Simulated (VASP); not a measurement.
Set up this calculation in VASP 6.6.1, as the native input.

* Task: single point
* Functional: PBEsol
* Potentials or basis: VASP PAW PBE potentials, release 64 (Y_sv, P, Pd)
* Cutoff: 520 eV
* k mesh: 12 × 12 × 12
* Occupations: gaussian, width 0.1 eV
* Spin: no spin polarisation
* Dipole correction: no
* Further INCAR settings: ALGO = Normal; EDIFF = 1e-07; NBANDS = 28

The structure of YP2Pd2 lies in POSCAR:

```
YP2Pd2
1.0
   -2.0456133404      2.0456133404      4.9323597462
    2.0456133404     -2.0456133404      4.9323597462
    2.0456133404      2.0456133404     -4.9323597462
Y P Pd
1 2 2
Direct
    0.0000000000      0.0000000000      0.0000000000
    0.3876631926      0.3876631926      0.0000000000
    0.6123368074      0.6123368074      0.0000000000
    0.7500000000      0.2500000000      0.5000000000
    0.2500000000      0.7500000000      0.5000000000
```

One way to write it, as run:

INCAR

```
SYSTEM = YP2Pd2
ALGO     = Normal         ! electronic algorithm
EDIFF    = 1E-7           ! SCF threshold, eV
ENCUT    = 520            ! plane-wave cutoff, eV
GGA      = PS             ! functional
ISIF     = 2              ! what is computed and relaxed
ISMEAR   = 0              ! smearing method
LASPH    = .True.         ! aspherical terms in the spheres
LCHARG   = .False.        ! write CHGCAR
LREAL    = .False.        ! projectors in reciprocal space
LWAVE    = .False.        ! write WAVECAR
NBANDS   = 28             ! bands
NELM     = 60             ! most SCF steps
PREC     = Accurate       ! precision mode
SIGMA    = 0.1            ! smearing width, eV
```

KPOINTS

```
k-points
0
Gamma
  12 12 12
  0 0 0
```

Potentials or basis: VASP PAW PBE potentials, release 64 (Y_sv, P, Pd).

The run is started by

```sh
$ cat potpaw_PBE.64/Y_sv/POTCAR potpaw_PBE.64/P/POTCAR potpaw_PBE.64/Pd/POTCAR > POTCAR
$ mpirun -np 1 vasp_std > vasp.out
```

It gave:

| Quantity | Value |
| --- | --- |
| Pressure | -4.0 GPa |
| Largest force | 0.011 eV/Å |
| Band gap on the k mesh | zero (an odd number of electrons rules out a gap without spin polarisation) |

Caveat: the cell stands under tension; the PAW data sets were made with another functional, which shifts forces and pressure a little.

Wall time 11 min on 1 thread of Oxide Virtual Turin-like Processor, with other jobs on the host, peak memory 0.58 GiB.
